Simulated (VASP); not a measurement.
# K2H4Pt (P1) in VASP: single point with r2SCAN

Aim: the single point of K2H4Pt with r2SCAN.

Everything below comes from runs of VASP 6.6.1. Logs are shortened: lines on timing, memory, paths and dates and some standing lists are left out, and cuts for length are marked.

### 1 The cell of the first run

The typed cell holds 7 atoms: a = 5.599 Å, b = 5.599 Å, c = 5.599 Å, α = 118.25°, β = 118.25°, γ = 93.06°.

### 2 Single point, r2SCAN

Input file POSCAR:

```
K2H4Pt
1.0
   -2.8731042094      2.8731042094      3.8518566442
    2.8731042094     -2.8731042094      3.8518566442
    2.8731042094      2.8731042094     -3.8518566442
K H Pt
2 4 1
Direct
    0.2469578729      0.7417074178      0.5151435145
    0.7357767246      0.2622161084      0.5124843698
    0.1958595778      0.7810273536     -0.0291949035
    0.1960203595      0.1681945327      0.3827945037
    0.8482645017      0.2462992147      0.0606869738
    0.7858331213      0.8085531465      0.6133668922
    0.0033261163     -0.0008073920     -0.0056799193
```

Input file INCAR.step1:

```
  ALGO = Normal
  EDIFF = 1E-4
  ENCUT = 520
  GGA = PE
  ISMEAR = -1
  LASPH = T
  LCHARG = F
  LREAL = F
  LWAVE = T
  NBANDS = 25
  NELM = 60
  PREC = Accurate
  SIGMA = 0.052
```

Input file INCAR.step2:

```
  ALGO = Normal
  EDIFF = 1E-6
  ENCUT = 520
  ISIF = 2
  ISMEAR = -1
  ISTART = 1
  LASPH = T
  LCHARG = F
  LMIXTAU = T
  LREAL = F
  LWAVE = F
  METAGGA = R2SCAN
  NBANDS = 25
  NELM = 60
  PREC = Accurate
  SIGMA = 0.052
```

Input file KPOINTS:

```
k-points
0
Gamma
  4 4 4
```

Potentials or basis: VASP PAW PBE potentials, release 64 (K_sv, H, Pt).

Started as:

```bash
cat potpaw_PBE.64/K_sv/POTCAR potpaw_PBE.64/H/POTCAR potpaw_PBE.64/Pt/POTCAR > POTCAR
cp INCAR.step1 INCAR
mpirun -np 1 vasp_std > vasp.out
cp INCAR.step2 INCAR
mpirun -np 1 vasp_std > vasp.out
```

OUTCAR:

```text
EDIFF = 1E-6
   ENCUT = 520
   ISIF = 2
   ISMEAR = -1
   ISTART = 1
   LASPH = T
   LREAL = F
   METAGGA = R2SCAN
   NELM = 60
   PREC = Accurate

 ion  position               nearest neighbor table
   1  0.247  0.742  0.515-   7 3.34   7 3.44   7 3.48   7 3.59   2 3.81
   2  0.736  0.262  0.512-   7 3.38   7 3.39   7 3.44   7 3.62   1 3.81
   3  0.196  0.781  0.971-   7 1.67
   4  0.196  0.168  0.383-   7 1.58
   5  0.848  0.246  0.061-   7 1.66
   6  0.786  0.809  0.613-   7 1.56
   7  0.003  0.999  0.994-   6 1.56   4 1.58   5 1.66   3 1.67   1 3.34   2 3.38   2 3.39   1 3.44
                             2 3.44   1 3.48   1 3.59   2 3.62

  LATTYP: Found a body centered tetragonal cell.
 ALAT       =     5.7462084188
 C/A-ratio  =     1.3406602627

  Lattice vectors:

 A1 = (  -2.8731042094,   2.8731042094,   3.8518566442)
 A2 = (   2.8731042094,  -2.8731042094,   3.8518566442)
 A3 = (   2.8731042094,   2.8731042094,  -3.8518566442)

Analysis of symmetry for initial positions (statically):
=====================================================================
 Subroutine PRICEL returns:
 Original cell was already a primitive cell.

 Routine SETGRP: Setting up the symmetry group for a
 body centered tetragonal supercell.

 Subroutine GETGRP returns: Found  1 space group operations
 (whereof  1 operations were pure point group operations)
 out of a pool of 16 trial point group operations.

The static configuration has the point symmetry C_1 .

Analysis of symmetry for dynamics (positions and initial velocities):
=====================================================================
 Subroutine PRICEL returns:
 Original cell was already a primitive cell.

 Routine SETGRP: Setting up the symmetry group for a
 body centered tetragonal supercell.

 Subroutine GETGRP returns: Found  1 space group operations
 (whereof  1 operations were pure point group operations)
 out of a pool of 16 trial point group operations.

The dynamic configuration has the point symmetry C_1 .

 Subroutine INISYM returns: Found  1 space group operations
 (whereof  1 operations are pure point group operations),
 and found     1 'primitive' translations

----------------------------------------------------------------------------------------

                                     Primitive cell

  volume of cell :     127.1841

  direct lattice vectors                    reciprocal lattice vectors
    -2.873104209  2.873104209  3.851856644     0.000000000  0.174027798  0.129807531
     2.873104209 -2.873104209  3.851856644     0.174027798  0.000000000  0.129807531
     2.873104209  2.873104209 -3.851856644     0.174027798  0.174027798  0.000000000

  length of vectors
     5.598772652  5.598772652  5.598772652     0.217107507  0.217107507  0.246112473

  position of ions in fractional coordinates (direct lattice)
     0.246957873  0.741707418  0.515143514
     0.735776725  0.262216108  0.512484370
     0.195859578  0.781027354  0.970805097
     0.196020359  0.168194533  0.382794504
     0.848264502  0.246299215  0.060686974
     0.785833121  0.808553147  0.613366892
     0.003326116  0.999192608  0.994320081

  ion indices of the primitive-cell ions
   primitive index   ion index
                 1           1
                 2           2
                 3           3
                 4           4
                 5           5
                 6           6
                 7           7

----------------------------------------------------------------------------------------

 KPOINTS: k-points

Automatic generation of k-mesh.
 Grid dimensions read from file:
 generate k-points for:    4    4    4

 Generating k-lattice:

  Cartesian coordinates                     Fractional coordinates (reciprocal lattice)
     0.000000000  0.043506950  0.032451883     0.250000000  0.000000000 -0.000000000
     0.043506950  0.000000000  0.032451883     0.000000000  0.250000000 -0.000000000
     0.043506950  0.043506950  0.000000000     0.000000000  0.000000000  0.250000000

  Length of vectors
     0.054276877  0.054276877  0.061528118

  Shift w.r.t. Gamma in fractional coordinates (k-lattice)
     0.000000000  0.000000000  0.000000000

 Subroutine IBZKPT returns following result:
 ===========================================

 Found     36 irreducible k-points:

 Following reciprocal coordinates:
            Coordinates               Weight
  0.000000  0.000000  0.000000      1.000000
  0.250000 -0.000000  0.000000      2.000000
 -0.000000  0.250000  0.000000      2.000000
 -0.000000  0.250000 -0.250000      2.000000
  0.250000 -0.000000 -0.250000      2.000000
  0.500000 -0.000000  0.000000      1.000000
[... 16 lines left out ...]
  0.000000  0.000000 -0.250000      2.000000
  0.500000  0.500000  0.000000      1.000000
 [... further k-points ...]
   k-points           NKPTS =     36   k-points in BZ     NKDIM =     36   number of bands    NBANDS=     25
   number of dos      NEDOS =    301   number of ions     NIONS =      7
   total plane-waves  NPLWV =  74088
   dimension x,y,z NGX =    42 NGY =   42 NGZ =   42
   dimension x,y,z NGXF=    84 NGYF=   84 NGZF=   84
   ions per type =               2   4   1
   NGX,Y,Z   is equivalent  to a cutoff of  12.47, 12.47, 12.47 a.u.
   NGXF,Y,Z  is equivalent  to a cutoff of  24.94, 24.94, 24.94 a.u.
 SYSTEM =  unknown system
   PREC   = accura    normal or accurate (medium, high low for compatibility)
   ISTART =      1    job   : 0-new  1-cont  2-samecut
   ICHARG =      0    charge: 1-file 2-atom 10-const
   ISPIN  =      1    spin polarized calculation?
   LNONCOLLINEAR =      F non collinear calculations
   LSORBIT =      F    spin-orbit coupling
   LASPH  =      T    aspherical Exc in radial PAW
   ENCUT  =  520.0 eV  38.22 Ry    6.18 a.u.  10.41 10.41 10.41*2*pi/ulx,y,z
   NELM   =     60;   NELMIN=  2; NELMDL=  0     # of ELM steps
   EDIFF  = 0.1E-05   stopping-criterion for ELM
   LREAL  =      F    real-space projection
   EDIFFG = 0.1E-04   stopping-criterion for IOM
   NSW    =      0    number of steps for IOM
   IBRION =     -1    ionic relax: 0-MD 1-quasi-New 2-CG
   NFREE  =      0    steps in history (QN), initial steepest desc. (CG)
   ISIF   =      2    stress and relaxation
   ISYM   =      2    0-nonsym 1-usesym 2-fastsym
   POTIM  = 0.5000    time-step for ionic-motion
   TEBEG  =    0.0;   TEEND  =   0.0 temperature during run
   PSTRESS=    0.0 pullay stress
   NELECT =      32.0000    total number of electrons
   NUPDOWN=      -1.0000    fix difference up-down
   EMIN   =  10.00;   EMAX   =-10.00  energy-range for DOS
   EFERMI =   0.00;   METHOD = LEGACY
   ISMEAR =    -1;   SIGMA  =   0.05  broadening in eV -4-tet -1-fermi 0-gaus
   EFERMI_NEDOS =   21; number of points for ismear=-14 and -15
   IALGO  =     38    algorithm
   IMIX   =      4    mixing-type and parameters
     AMIX     =   0.40;   BMIX     =  1.00
     AMIX_MAG =   1.60;   BMIX_MAG =  1.00
  volume/ion in A,a.u.               =      18.17       122.61
  Fermi-wavevector in a.u.,A,eV,Ry     =   1.033508  1.953047 14.532912  1.068139
  Thomas-Fermi vector in A             =   2.167758
   LORBIT       =      0    0 simple, 1 ext, 2 COOP (PROOUT), +10 PAW based schemes
   METAGGA = R2SCAN    functional components
   LHFCALC =     F    Hartree Fock is set to
   AEXX    =    0.0000 exact exchange contribution
   IVDW    =     0    specifies the selected vdW correction
   LEPSILON=     F    determine dielectric tensor
   LRPA    =     F    only Hartree local field effects (RPA)
 non-spin polarized calculation
  energy-cutoff  :      520.00
  volume of cell :      127.18
 maximum number of plane-waves:      3463
 NGX is ok and might be reduce to    42
   NGX = 21   NGY = 21   NGZ = 21

 number of electron      32.0000001 magnetization

 Free energy of the ion-electron system (eV)
  ---------------------------------------------------
  ext. energy  EPLUGINS =         0.00000000
  ---------------------------------------------------
  free energy    TOTEN  =       -80.51502093 eV

  energy without entropy =      -80.51502093  energy(sigma->0) =      -80.51502093

 E-fermi :  -0.0801     XC(G=0):  -7.9868

 val. band max:       -1.3390774471   @ k =   0.5000   0.5000   0.2500
 cond. band min:       1.6539321285   @ k =   0.5000   0.5000   0.5000
 fundamental gap:      2.9930095756
 Fermi energy:        -0.0801364423

 k-point     1 :       0.0000    0.0000    0.0000
  band No.  band energies     occupation
      1     -31.0799      2.00000
      2     -31.0406      2.00000
      3     -13.8925      2.00000
      4     -13.8770      2.00000
      5     -13.8716      2.00000
      6     -13.7675      2.00000
[... 17 lines left out ...]
     24       8.2548      0.00000
     25       8.3506      0.00000

 k-point     2 :       0.2500   -0.0000    0.0000
  band No.  band energies     occupation
      1     -31.0749      2.00000
      2     -31.0451      2.00000
      3     -13.8743      2.00000
      4     -13.8651      2.00000
      5     -13.8602      2.00000
      6     -13.7922      2.00000
[... 17 lines left out ...]
     24       7.8107      0.00000
     25       8.1149      0.00000

 k-point     3 :      -0.0000    0.2500    0.0000
  band No.  band energies     occupation
      1     -31.0751      2.00000
      2     -31.0450      2.00000
      3     -13.8693      2.00000
      4     -13.8676      2.00000
      5     -13.8608      2.00000
      6     -13.7928      2.00000
[... 17 lines left out ...]
     24       7.8132      0.00000
     25       8.0286      0.00000

 k-point     4 :      -0.0000    0.2500   -0.2500
  band No.  band energies     occupation
      1     -31.0751      2.00000
      2     -31.0450      2.00000
      3     -13.8733      2.00000
      4     -13.8686      2.00000
      5     -13.8571      2.00000
      6     -13.7917      2.00000
[... 17 lines left out ...]
     24       7.8044      0.00000
     25       8.0270      0.00000

 k-point     5 :       0.2500   -0.0000   -0.2500
  band No.  band energies     occupation
      1     -31.0750      2.00000
      2     -31.0451      2.00000
      3     -13.8769      2.00000
      4     -13.8651      2.00000
      5     -13.8574      2.00000
      6     -13.7917      2.00000
[... 17 lines left out ...]
     24       7.7986      0.00000
     25       7.9518      0.00000

 k-point     6 :       0.5000   -0.0000    0.0000
  band No.  band energies     occupation
      1     -31.0675      2.00000
      2     -31.0522      2.00000
      3     -13.8562      2.00000
      4     -13.8515      2.00000
      5     -13.8305      2.00000
      6     -13.8175      2.00000
[... 17 lines left out ...]
     24       7.5781      0.00000
     25       7.9092      0.00000
[... 393 lines left out ...]
 k-point    21 :      -0.0000    0.2500    0.5000
  band No.  band energies     occupation
      1     -31.0700      2.00000
      2     -31.0496      2.00000
      3     -13.9230      2.00000
      4     -13.8930      2.00000
      5     -13.8777      2.00000
      6     -13.7757      2.00000
[... 17 lines left out ...]
     24       7.9031      0.00000
     25       8.3254      0.00000

 k-point    22 :      -0.2500    0.2500    0.0000
  band No.  band energies     occupation
      1     -31.0753      2.00000
      2     -31.0447      2.00000
      3     -13.9088      2.00000
      4     -13.8818      2.00000
      5     -13.8720      2.00000
      6     -13.7955      2.00000
[... 17 lines left out ...]
     24       8.0841      0.00000
     25       8.2655      0.00000

 k-point    23 :       0.0000    0.0000   -0.2500
  band No.  band energies     occupation
      1     -31.0755      2.00000
      2     -31.0445      2.00000
      3     -13.9088      2.00000
      4     -13.8857      2.00000
      5     -13.8658      2.00000
      6     -13.8005      2.00000
[... 17 lines left out ...]
     24       7.9757      0.00000
     25       8.2466      0.00000

 k-point    24 :       0.5000    0.5000    0.0000
  band No.  band energies     occupation
      1     -31.0709      2.00000
      2     -31.0485      2.00000
      3     -13.9655      2.00000
      4     -13.9236      2.00000
      5     -13.8878      2.00000
      6     -13.7575      2.00000
[... 17 lines left out ...]
     24       8.0672      0.00000
     25       8.6060      0.00000

 [... further k-points ...]
[... 5 lines left out ...]
  --------------------------------------------------------------------------------------
  -------------------------------------------------------------------------------------
  Total        1.6301345      2.6652397      0.2214252      2.8298717      0.2015236      0.1269597
  in kB       20.5353049     33.5748430      2.7893610     35.6487629      2.5386547      1.5993501
  external PRESSURE =      18.9665030 kB  Pullay stress =       0.0000000 kB

 VOLUME and BASIS-vectors are now :
 -----------------------------------------------------------------------------
  energy-cutoff  :      520.00
  volume of cell :      127.18
      direct lattice vectors                 reciprocal lattice vectors
    -2.873104209  2.873104209  3.851856644     0.000000000  0.174027798  0.129807531
     2.873104209 -2.873104209  3.851856644     0.174027798  0.000000000  0.129807531
     2.873104209  2.873104209 -3.851856644     0.174027798  0.174027798  0.000000000

 POSITION                                       TOTAL-FORCE (eV/Angst)
 -----------------------------------------------------------------------------------
      2.90153      0.05859      1.82394         0.019741     -0.043988      0.320393
      0.11183      2.83301      1.87011        -0.169095      0.092860      0.039170
      4.47047      1.10798      0.02343         0.253031     -0.201868     -0.150112
      1.01986      1.17976     -0.07157         0.830484      0.965500      0.122838
     -1.55515      1.90387      3.98235        -0.427963     -0.235716     -0.237983
      1.82754      1.69699      3.77875        -1.172101     -1.380367      0.168091
      5.71801     -0.00444      0.03158         0.665904      0.803580     -0.262399
 -----------------------------------------------------------------------------------
    total drift:                                0.000444     -0.000562     -0.000412

  FREE ENERGIE OF THE ION-ELECTRON SYSTEM (eV)
  ---------------------------------------------------
  free  energy   TOTEN  =       -80.5150209254 eV

  energy  without entropy=      -80.5150209253  energy(sigma->0) =      -80.51502093
```

It took 3.3 min on 1 thread of Intel Xeon 6975P-C (Granite Rapids), shared host; peak memory 0.34 GiB.

What came out:

```
Free energy            : -80.5150 eV
Pressure               : 1.9 GPa
Largest force          : 1.819 eV/Å
Band gap on the k mesh : 2.99 eV (least direct gap 3.03 eV)
```

Forces on the atoms (eV/Å):
```
K    0.020 -0.044  0.320
K   -0.169  0.093  0.039
H    0.253 -0.202 -0.150
H    0.830  0.966  0.123
H   -0.428 -0.236 -0.238
H   -1.172 -1.380  0.168
Pt   0.666  0.804 -0.262
```

Caveat: the PAW data sets were made with another functional, which shifts forces and pressure a little; spin-orbit coupling is left out, which moves the levels of the heavy elements.
